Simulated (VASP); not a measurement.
# CeSn3 (Pm-3m) in VASP: notebook, part 2 of 2

VASP 6.6.1. Earlier steps stand in the parts before.

## Step 3: Single point, r2SCAN, collinear spin

Input file POSCAR:

```
CeSn3
1.0
    4.7110000000      0.0000000000      0.0000000000
    0.0000000000      4.7110000000      0.0000000000
    0.0000000000      0.0000000000      4.7110000000
Ce Sn
1 3
Direct
    0.0000000000      0.0000000000      0.0000000000
    0.0000000000      0.5000000000      0.5000000000
    0.5000000000      0.0000000000      0.5000000000
    0.5000000000      0.5000000000      0.0000000000
```

Input file INCAR.step1:

```
SYSTEM = CeSn3
PREC = Accurate
ENCUT = 520
ISMEAR = 0
SIGMA = 0.1
LREAL = .False.
LASPH = .True.
NELM = 150
ISPIN = 2
MAGMOM = 0.1 0 0 0
LMAXMIX = 6
NBANDS = 39
GGA = PE
ALGO = Normal
EDIFF = 1E-4
LWAVE = .True.
LCHARG = .False.
```

Input file INCAR.step2:

```
SYSTEM = CeSn3
PREC = Accurate
ENCUT = 520
EDIFF = 1E-6
ISMEAR = 0
SIGMA = 0.1
LREAL = .False.
LASPH = .True.
NELM = 150
ALGO = Normal
ISIF = 2
LWAVE = .False.
LCHARG = .False.
ISPIN = 2
MAGMOM = 0.1 0 0 0
LORBIT = 11
LMAXMIX = 6
METAGGA = R2SCAN
LMIXTAU = .True.
NBANDS = 39
ISTART = 1
```

Input file KPOINTS:

```
Automatic mesh
0
Gamma
  5 5 5
  0 0 0
```

Potentials or basis: VASP PAW PBE potentials, release 64 (Ce, Sn_d).

The run is started by

```console
$ cat potpaw_PBE.64/Ce/POTCAR potpaw_PBE.64/Sn_d/POTCAR > POTCAR
$ cp INCAR.step1 INCAR
$ mpirun -np 1 vasp_std > vasp.out
$ cp INCAR.step2 INCAR
$ mpirun -np 1 vasp_std > vasp.out
```

OUTCAR:

```text
SYSTEM = CeSn3
   PREC = Accurate
   ENCUT = 520
   EDIFF = 1E-6
   ISMEAR = 0
   LREAL = .False.
   LASPH = .True.
   NELM = 150
   ISIF = 2
   ISPIN = 2
   LORBIT = 11
   METAGGA = R2SCAN
   ISTART = 1

 ion  position               nearest neighbor table
   1  0.000  0.000  0.000-   2 3.33   3 3.33   4 3.33   2 3.33   3 3.33   2 3.33   4 3.33   2 3.33
                             3 3.33   4 3.33   3 3.33   4 3.33
   2  0.000  0.500  0.500-   1 3.33   3 3.33   4 3.33   1 3.33   4 3.33   1 3.33   3 3.33   1 3.33
                             3 3.33   4 3.33   4 3.33   3 3.33
   3  0.500  0.000  0.500-   1 3.33   2 3.33   4 3.33   1 3.33   4 3.33   2 3.33   4 3.33   4 3.33
                             1 3.33   2 3.33   1 3.33   2 3.33
   4  0.500  0.500  0.000-   1 3.33   2 3.33   3 3.33   2 3.33   3 3.33   1 3.33   3 3.33   3 3.33
                             1 3.33   2 3.33   2 3.33   1 3.33

  LATTYP: Found a simple cubic cell.
 ALAT       =     4.7110000000

  Lattice vectors:

 A1 = (   4.7110000000,   0.0000000000,   0.0000000000)
 A2 = (   0.0000000000,   4.7110000000,   0.0000000000)
 A3 = (   0.0000000000,   0.0000000000,   4.7110000000)

Analysis of symmetry for initial positions (statically):
=====================================================================
 Subroutine PRICEL returns:
 Original cell was already a primitive cell.

 Routine SETGRP: Setting up the symmetry group for a
 simple cubic supercell.

 Subroutine GETGRP returns: Found 48 space group operations
 (whereof 48 operations were pure point group operations)
 out of a pool of 48 trial point group operations.

The static configuration has the point symmetry O_h .

Analysis of symmetry for dynamics (positions and initial velocities):
=====================================================================
 Subroutine PRICEL returns:
 Original cell was already a primitive cell.

 Routine SETGRP: Setting up the symmetry group for a
 simple cubic supercell.
[... 160 lines left out ...]

 val. band max:        8.8229235012   @ k =   0.0000   0.0000   0.0000
 cond. band min:       8.9936013225   @ k =   0.4000   0.4000   0.0000
 fundamental gap:      0.1706778213
 Fermi energy:         8.9452989506

 spin component 1

 k-point     1 :       0.0000    0.0000    0.0000
  band No.  band energies     occupation
      1     -27.1749      1.00000
      2     -13.2483      1.00000
      3     -13.2478      1.00000
      4     -13.2478      1.00000
      5     -13.2478      1.00000
      6     -13.1001      1.00000
[... 409 lines left out ...]
     38      12.5036      0.00000
     39      13.3968      0.00000
 Fermi energy:         8.9452989506

 spin component 2

 k-point     1 :       0.0000    0.0000    0.0000
  band No.  band energies     occupation
      1     -27.1753      1.00000
      2     -13.2483      1.00000
      3     -13.2478      1.00000
      4     -13.2478      1.00000
      5     -13.2478      1.00000
      6     -13.1001      1.00000
[... 409 lines left out ...]
     38      12.5035      0.00000
     39      13.3966      0.00000

------------------------ aborting loop because EDIFF is reached ----------------------------------------

  FORCE on cell =-STRESS in cart. coord.  units (eV):
  Direction    XX          YY          ZZ          XY          YZ          ZX
  --------------------------------------------------------------------------------------
  -------------------------------------------------------------------------------------
  Total       -0.3579081     -0.3579081     -0.3579081     -0.0000000     -0.0000000     -0.0000000
  in kB       -5.4845726     -5.4845726     -5.4845726     -0.0000000     -0.0000000     -0.0000000
  external PRESSURE =      -5.4845726 kB  Pullay stress =       0.0000000 kB

 VOLUME and BASIS-vectors are now :
 -----------------------------------------------------------------------------
  energy-cutoff  :      520.00
  volume of cell :      104.55
      direct lattice vectors                 reciprocal lattice vectors
     4.711000000  0.000000000  0.000000000     0.212269157  0.000000000  0.000000000
     0.000000000  4.711000000  0.000000000     0.000000000  0.212269157  0.000000000
     0.000000000  0.000000000  4.711000000     0.000000000  0.000000000  0.212269157

 POSITION                                       TOTAL-FORCE (eV/Angst)
 -----------------------------------------------------------------------------------
      0.00000      0.00000      0.00000         0.000000      0.000000      0.000000
      0.00000      2.35550      2.35550         0.000000      0.000000      0.000000
      2.35550      0.00000      2.35550         0.000000      0.000000      0.000000
      2.35550      2.35550      0.00000         0.000000      0.000000      0.000000
 -----------------------------------------------------------------------------------
    total drift:                                0.000000      0.000000      0.000000

  FREE ENERGIE OF THE ION-ELECTRON SYSTEM (eV)
  ---------------------------------------------------
  free  energy   TOTEN  =      -107.1515238343 eV

  energy  without entropy=     -107.1354179322  energy(sigma->0) =     -107.14347088

 total charge

# of ion       s       p       d       f       tot
--------------------------------------------------
    1        2.083   5.718   0.843   1.055   9.698
    2        1.189   1.138   9.970   0.000  12.297
    3        1.189   1.138   9.970   0.000  12.297
    4        1.189   1.138   9.970   0.000  12.297
--------------------------------------------------
tot          5.650   9.133  30.752   1.055  46.589

 magnetization (x)

# of ion       s       p       d       f       tot
--------------------------------------------------
    1        0.000   0.000  -0.000  -0.001  -0.001
    2        0.000   0.000   0.000   0.000   0.000
    3        0.000   0.000   0.000   0.000   0.000
    4        0.000   0.000   0.000   0.000   0.000
--------------------------------------------------
tot          0.000   0.000  -0.000  -0.001  -0.001
```

OUTCAR.step1:

```text
SYSTEM = CeSn3
   PREC = Accurate
   ENCUT = 520
   ISMEAR = 0
   LREAL = .False.
   LASPH = .True.
[... 1076 lines left out ...]
      0.00000      2.35550      2.35550         0.000000      0.000000      0.000000
      2.35550      0.00000      2.35550         0.000000      0.000000      0.000000
      2.35550      2.35550      0.00000         0.000000      0.000000      0.000000
 -----------------------------------------------------------------------------------
    total drift:                                0.000000      0.000000      0.000000

  FREE ENERGIE OF THE ION-ELECTRON SYSTEM (eV)
  ---------------------------------------------------
  free  energy   TOTEN  =       -19.6473046842 eV

  energy  without entropy=      -19.6294277396  energy(sigma->0) =      -19.63836621
```

It took 3.4 min on 1 thread of Intel Xeon Platinum 8488C (Sapphire Rapids), shared host; peak memory 0.3 GiB.

What came out:

| Item | Value |
| --- | --- |
| Free energy | -107.1515 eV |
| Pressure | -0.5 GPa |
| Band gap on the k mesh | zero (filled and empty bands overlap) |
| Net moment | 0.00 μB per cell |
| Valence electrons inside the program's atomic spheres | Ce 9.70; Sn 12.30 |

Levels at points of the mesh, in eV from the Fermi level:
Spin up:
```csv
k point,band 23,band 24,band 25,band 26,band 27,band 28,band 29,band 30,band 31,band 32
"(0.00, 0.00, 0.00)",-2.96,-2.96,-2.96,-0.12,-0.12,-0.12,0.67,0.75,0.75,0.75
```
Spin down:
| k point | band 24 | band 25 | band 26 | band 27 | band 28 | band 29 | band 30 | band 31 |
| --- | --- | --- | --- | --- | --- | --- | --- | --- |
| (0.00, 0.00, 0.00) | -2.96 | -2.96 | -0.12 | -0.12 | -0.12 | 0.67 | 0.75 | 0.75 |

Caveat: the magnetic or orbital state may not be the lowest; the PAW data sets were made with another functional, which shifts forces and pressure a little; spin-orbit coupling is left out, which moves the levels of the heavy elements; semilocal functionals describe open f shells poorly, which spoils levels, moments and volumes.

The gap in the log of VASP goes by the Fermi energy; the results here count the filled bands.